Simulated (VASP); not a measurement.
# Ni4N (Pm-3m) in VASP: single point with PBEsol

Aim: the single point of Ni4N with PBEsol.

All numbers are computed with VASP 6.6.1; they aren't measurements. Logs are shortened: lines on timing, memory, paths and dates and some standing lists are left out, and cuts for length are marked.

## 1. The cell of the first run

It takes space group Pm-3m (No. 221, cubic). Conventional cell: a = 3.715 Å, b = 3.715 Å, c = 3.715 Å, α = 90.00°, β = 90.00°, γ = 90.00°. Within 3.5 Å of Ni (site symmetry m-3m) lie 12 Ni at 2.63 Å and 8 N at 3.22 Å. Ni (site symmetry 4/mmm) has 2 N at 1.86 Å within 2.5 Å. N (site symmetry m-3m) has 6 Ni at 1.86 Å within 2.5 Å.

## 2. Single point, PBEsol, collinear spin, antiferromagnetic start

Contents of POSCAR:

```
Ni4N
1.0
    3.7151390000      0.0000000000      0.0000000000
    0.0000000000      3.7151390000      0.0000000000
    0.0000000000      0.0000000000      3.7151390000
Ni N
4 1
Direct
    0.0000000000      0.0000000000      0.0000000000
    0.5000000000      0.5000000000      0.0000000000
    0.5000000000      0.0000000000      0.5000000000
    0.0000000000      0.5000000000      0.5000000000
    0.5000000000      0.5000000000      0.5000000000
```

Contents of INCAR.step1:

```
SYSTEM = Ni4N
  PREC = Accurate
  ENCUT = 520
  EDIFF = 1E-7
  ISMEAR = -1
  SIGMA = 0.1
  LREAL = .False.
  LASPH = .True.
  NELM = 150
  ALGO = Normal
  ISIF = 2
  LWAVE = .False.
  LCHARG = .True.
  ISPIN = 2
  MAGMOM = 1 -1 1 -1 0
  LMAXMIX = 4
  GGA = PS
  NBANDS = 34
```

Contents of KPOINTS.step1:

```
regular mesh
0
Gamma
  6 6 6
  0 0 0
```

Contents of INCAR.step2:

```
SYSTEM = Ni4N
  PREC = Accurate
  ENCUT = 520
  EDIFF = 1E-7
  ISMEAR = -5
  SIGMA = 0.1
  LREAL = .False.
  LASPH = .True.
  NELM = 150
  ALGO = Normal
  ISIF = 2
  LWAVE = .False.
  LCHARG = .False.
  ISPIN = 2
  MAGMOM = 1 -1 1 -1 0
  LORBIT = 11
  LMAXMIX = 4
  GGA = PS
  NBANDS = 34
  NEDOS = 1001
  ICHARG = 11
```

Contents of KPOINTS.step2:

```
regular mesh
0
Gamma
  9 9 9
  0 0 0
```

Potentials or basis: VASP PAW PBE potentials, release 64 (Ni, N).

Started as:

```
cat potpaw_PBE.64/Ni/POTCAR potpaw_PBE.64/N/POTCAR > POTCAR
cp INCAR.step1 INCAR
cp KPOINTS.step1 KPOINTS
mpirun -np 1 vasp_std > vasp.out
cp INCAR.step2 INCAR
cp KPOINTS.step2 KPOINTS
mpirun -np 1 vasp_std > vasp.out
```

OUTCAR:

```text
SYSTEM = Ni4N
   PREC = Accurate
   ENCUT = 520
   EDIFF = 1E-7
   ISMEAR = -5
   LREAL = .False.
   LASPH = .True.
   NELM = 150
   ISIF = 2
   ISPIN = 2
   LORBIT = 11
   GGA = PS
   ICHARG = 11

 ion  position               nearest neighbor table
   1  0.000  0.000  0.000-   2 2.63   3 2.63   4 2.63   3 2.63   4 2.63   2 2.63   4 2.63   4 2.63
                             2 2.63   3 2.63   3 2.63   2 2.63
   2  0.500  0.500  0.000-   5 1.86   5 1.86   4 2.63   1 2.63   3 2.63   4 2.63   3 2.63   1 2.63
                             3 2.63   3 2.63   1 2.63   4 2.63   4 2.63   1 2.63
   3  0.500  0.000  0.500-   5 1.86   5 1.86   4 2.63   1 2.63   1 2.63   2 2.63   2 2.63   4 2.63
                             2 2.63   2 2.63   1 2.63   4 2.63   1 2.63   4 2.63
   4  0.000  0.500  0.500-   5 1.86   5 1.86   3 2.63   1 2.63   1 2.63   2 2.63   1 2.63   3 2.63
                             1 2.63   2 2.63   3 2.63   2 2.63   2 2.63   3 2.63
   5  0.500  0.500  0.500-   2 1.86   3 1.86   4 1.86   2 1.86   3 1.86   4 1.86

  LATTYP: Found a simple cubic cell.
 ALAT       =     3.7151390000

  Lattice vectors:

 A1 = (   3.7151390000,   0.0000000000,   0.0000000000)
 A2 = (   0.0000000000,   3.7151390000,   0.0000000000)
 A3 = (   0.0000000000,   0.0000000000,   3.7151390000)

Analysis of symmetry for initial positions (statically):
=====================================================================
 Subroutine PRICEL returns:
 Original cell was already a primitive cell.

 Routine SETGRP: Setting up the symmetry group for a
 simple cubic supercell.

 Subroutine GETGRP returns: Found 48 space group operations
 (whereof 48 operations were pure point group operations)
 out of a pool of 48 trial point group operations.

The static configuration has the point symmetry O_h .

Analysis of symmetry for dynamics (positions and initial velocities):
=====================================================================
 Subroutine PRICEL returns:
 Original cell was already a primitive cell.

 Routine SETGRP: Setting up the symmetry group for a
 simple cubic supercell.

 Subroutine GETGRP returns: Found 48 space group operations
 (whereof 48 operations were pure point group operations)
 out of a pool of 48 trial point group operations.

The dynamic configuration has the point symmetry O_h .

Analysis of structural, dynamic, and magnetic symmetry:
=====================================================================
 Subroutine PRICEL returns:
 Original cell was already a primitive cell.

 Routine SETGRP: Setting up the symmetry group for a
 simple cubic supercell.

 Subroutine GETGRP returns: Found 16 space group operations
 (whereof 16 operations were pure point group operations)
 out of a pool of 48 trial point group operations.

The overall configuration has the point symmetry D_4h.

 Subroutine INISYM returns: Found 16 space group operations
 (whereof 16 operations are pure point group operations),
 and found     1 'primitive' translations

----------------------------------------------------------------------------------------

                                     Primitive cell

  volume of cell :      51.2773

  direct lattice vectors                    reciprocal lattice vectors
     3.715139000  0.000000000  0.000000000     0.269168933  0.000000000  0.000000000
     0.000000000  3.715139000  0.000000000     0.000000000  0.269168933  0.000000000
     0.000000000  0.000000000  3.715139000     0.000000000  0.000000000  0.269168933

  length of vectors
     3.715139000  3.715139000  3.715139000     0.269168933  0.269168933  0.269168933

  position of ions in fractional coordinates (direct lattice)
     0.000000000  0.000000000  0.000000000
     0.500000000  0.500000000  0.000000000
     0.500000000  0.000000000  0.500000000
     0.000000000  0.500000000  0.500000000
     0.500000000  0.500000000  0.500000000

  ion indices of the primitive-cell ions
   primitive index   ion index
                 1           1
                 2           2
                 3           3
                 4           4
[... 22 lines left out ...]

 TETIRR: Found   1075 inequivalent tetrahedra from     4374

 Subroutine IBZKPT returns following result:
 ===========================================

 Found     75 irreducible k-points:

 Following reciprocal coordinates:
            Coordinates               Weight
  0.000000  0.000000  0.000000      1.000000
  0.111111  0.000000  0.000000      4.000000
  0.000000  0.111111  0.000000      2.000000
  0.222222  0.000000  0.000000      4.000000
  0.000000  0.222222  0.000000      2.000000
  0.333333  0.000000  0.000000      4.000000
[... 16 lines left out ...]
  0.333333  0.222222  0.000000      8.000000
  0.000000  0.333333  0.222222      8.000000
 [... further k-points ...]
   k-points           NKPTS =     75   k-points in BZ     NKDIM =     75   number of bands    NBANDS=     34
   number of dos      NEDOS =   1001   number of ions     NIONS =      5
   total plane-waves  NPLWV =  21952
   dimension x,y,z NGX =    28 NGY =   28 NGZ =   28
   dimension x,y,z NGXF=    56 NGYF=   56 NGZF=   56
   ions per type =               4   1
   NGX,Y,Z   is equivalent  to a cutoff of  12.53, 12.53, 12.53 a.u.
   NGXF,Y,Z  is equivalent  to a cutoff of  25.06, 25.06, 25.06 a.u.
 SYSTEM =  Ni4N
   PREC   = accura    normal or accurate (medium, high low for compatibility)
   ISTART =      0    job   : 0-new  1-cont  2-samecut
   ICHARG =     11    charge: 1-file 2-atom 10-const
   ISPIN  =      2    spin polarized calculation?
   LNONCOLLINEAR =      F non collinear calculations
   LSORBIT =      F    spin-orbit coupling
   LASPH  =      T    aspherical Exc in radial PAW
   ENCUT  =  520.0 eV  38.22 Ry    6.18 a.u.   6.91  6.91  6.91*2*pi/ulx,y,z
   NELM   =    150;   NELMIN=  2; NELMDL=  0     # of ELM steps
   EDIFF  = 0.1E-06   stopping-criterion for ELM
   LREAL  =      F    real-space projection
   EDIFFG = 0.1E-05   stopping-criterion for IOM
   NSW    =      0    number of steps for IOM
   IBRION =     -1    ionic relax: 0-MD 1-quasi-New 2-CG
   NFREE  =      0    steps in history (QN), initial steepest desc. (CG)
   ISIF   =      2    stress and relaxation
   ISYM   =      2    0-nonsym 1-usesym 2-fastsym
   POTIM  = 0.5000    time-step for ionic-motion
   TEBEG  =    0.0;   TEEND  =   0.0 temperature during run
   PSTRESS=    0.0 pullay stress
   NELECT =      45.0000    total number of electrons
   NUPDOWN=      -1.0000    fix difference up-down
   EMIN   =  10.00;   EMAX   =-10.00  energy-range for DOS
   EFERMI =   0.00;   METHOD = LEGACY
   ISMEAR =    -5;   SIGMA  =   0.10  broadening in eV -4-tet -1-fermi 0-gaus
   EFERMI_NEDOS =   21; number of points for ismear=-14 and -15
   IALGO  =     38    algorithm
   IMIX   =      4    mixing-type and parameters
     AMIX     =   0.40;   BMIX     =  1.00
     AMIX_MAG =   1.60;   BMIX_MAG =  1.00
  volume/ion in A,a.u.               =      10.26        69.21
  Fermi-wavevector in a.u.,A,eV,Ry     =   1.567367  2.961893 33.424592  2.456638
  Thomas-Fermi vector in A             =   2.669557
   LORBIT       =     11    0 simple, 1 ext, 2 COOP (PROOUT), +10 PAW based schemes
   GGA     = PS    functional components
   LHFCALC =     F    Hartree Fock is set to
   AEXX    =    0.0000 exact exchange contribution
   IVDW    =     0    specifies the selected vdW correction
   LEPSILON=     F    determine dielectric tensor
   LRPA    =     F    only Hartree local field effects (RPA)
 spin polarized calculation
 Fermi weights with tetrahedron method with Bloechl corrections
  energy-cutoff  :      520.00
  volume of cell :       51.28
 maximum number of plane-waves:      1409
 NGX is ok and might be reduce to    28

 number of electron      44.9999898 magnetization       1.3704109

 Free energy of the ion-electron system (eV)
  ---------------------------------------------------
  ext. energy  EPLUGINS =         0.00000000
  ---------------------------------------------------
  free energy    TOTEN  =       -32.92244797 eV

  energy without entropy =      -32.92244797  energy(sigma->0) =      -32.92244797

 E-fermi :   8.6741     XC(G=0): -13.1624

 val. band max:        8.7009874602   @ k =   0.3333   0.3333   0.1111
 cond. band min:       8.6410847267   @ k =   0.3333   0.0000   0.3333
 fundamental gap:     -0.0599027336
 Fermi energy:         8.6741456559

 spin component 1

 k-point     1 :       0.0000    0.0000    0.0000
  band No.  band energies     occupation
      1      -8.7995      1.00000
      2       1.9336      1.00000
      3       3.5681      1.00000
      4       3.5681      1.00000
      5       3.5681      1.00000
      6       4.8827      1.00000
[... 877 lines left out ...]
     33      21.6394      0.00000
     34      22.6359      0.00000

 [... further k-points ...]

 spin component 2

 k-point     1 :       0.0000    0.0000    0.0000
  band No.  band energies     occupation
      1      -8.7513      1.00000
      2       1.9885      1.00000
      3       3.6061      1.00000
      4       3.6061      1.00000
      5       3.6061      1.00000
      6       5.1190      1.00000
[... 877 lines left out ...]
     33      21.7112      0.00000
     34      22.7118      0.00000

 [... further k-points ...]
[... 5 lines left out ...]
  --------------------------------------------------------------------------------------
  -------------------------------------------------------------------------------------
  Total       -0.5572526     -0.5634046     -0.5572526     -0.0000000     -0.0000000      0.0000000
  in kB      -17.4115520    -17.6037726    -17.4115520     -0.0000000     -0.0000000      0.0000000
  external PRESSURE =     -17.4756255 kB  Pullay stress =       0.0000000 kB

 VOLUME and BASIS-vectors are now :
 -----------------------------------------------------------------------------
  energy-cutoff  :      520.00
  volume of cell :       51.28
      direct lattice vectors                 reciprocal lattice vectors
     3.715139000  0.000000000  0.000000000     0.269168933  0.000000000  0.000000000
     0.000000000  3.715139000  0.000000000     0.000000000  0.269168933  0.000000000
     0.000000000  0.000000000  3.715139000     0.000000000  0.000000000  0.269168933

 POSITION                                       TOTAL-FORCE (eV/Angst)
 -----------------------------------------------------------------------------------
      0.00000      0.00000      0.00000         0.000000      0.000000      0.000000
      1.85757      1.85757      0.00000         0.000000      0.000000      0.000000
      1.85757      0.00000      1.85757         0.000000      0.000000      0.000000
      0.00000      1.85757      1.85757         0.000000      0.000000      0.000000
      1.85757      1.85757      1.85757         0.000000      0.000000      0.000000
 -----------------------------------------------------------------------------------
    total drift:                                0.000000      0.000000      0.000000

  FREE ENERGIE OF THE ION-ELECTRON SYSTEM (eV)
  ---------------------------------------------------
  free  energy   TOTEN  =       -32.9224479678 eV

  energy  without entropy=      -32.9224479678  energy(sigma->0) =      -32.92244797

 total charge

# of ion       s       p       d       tot
------------------------------------------
    1        0.410   0.359   8.370   9.138
    2        0.454   0.588   8.425   9.468
    3        0.454   0.588   8.426   9.468
    4        0.454   0.588   8.425   9.468
    5        1.234   2.487   0.000   3.721
--------------------------------------------------
tot          3.007   4.609  33.646  41.263

 magnetization (x)

# of ion       s       p       d       tot
------------------------------------------
    1       -0.001  -0.002   0.641   0.638
    2        0.002  -0.003   0.236   0.235
    3        0.002  -0.003   0.236   0.235
    4        0.002  -0.003   0.236   0.235
    5        0.000   0.024   0.000   0.024
--------------------------------------------------
tot          0.004   0.014   1.348   1.366
```

Run time: 11 min. Hardware: 1 thread of Intel Xeon 8259CL, shared host; peak memory 0.29 GiB.

What came out:

| Property | Result |
| --- | --- |
| Net moment | 1.37 μB per cell |
| Site moments | Ni +0.64, +0.23 (each value once); N +0.02 μB |
| Valence electrons inside the program's atomic spheres | Ni 9.14, 9.47 (each value once); N 3.72 |

Caveat: the PAW data sets were made with another functional, which shifts forces and pressure a little.
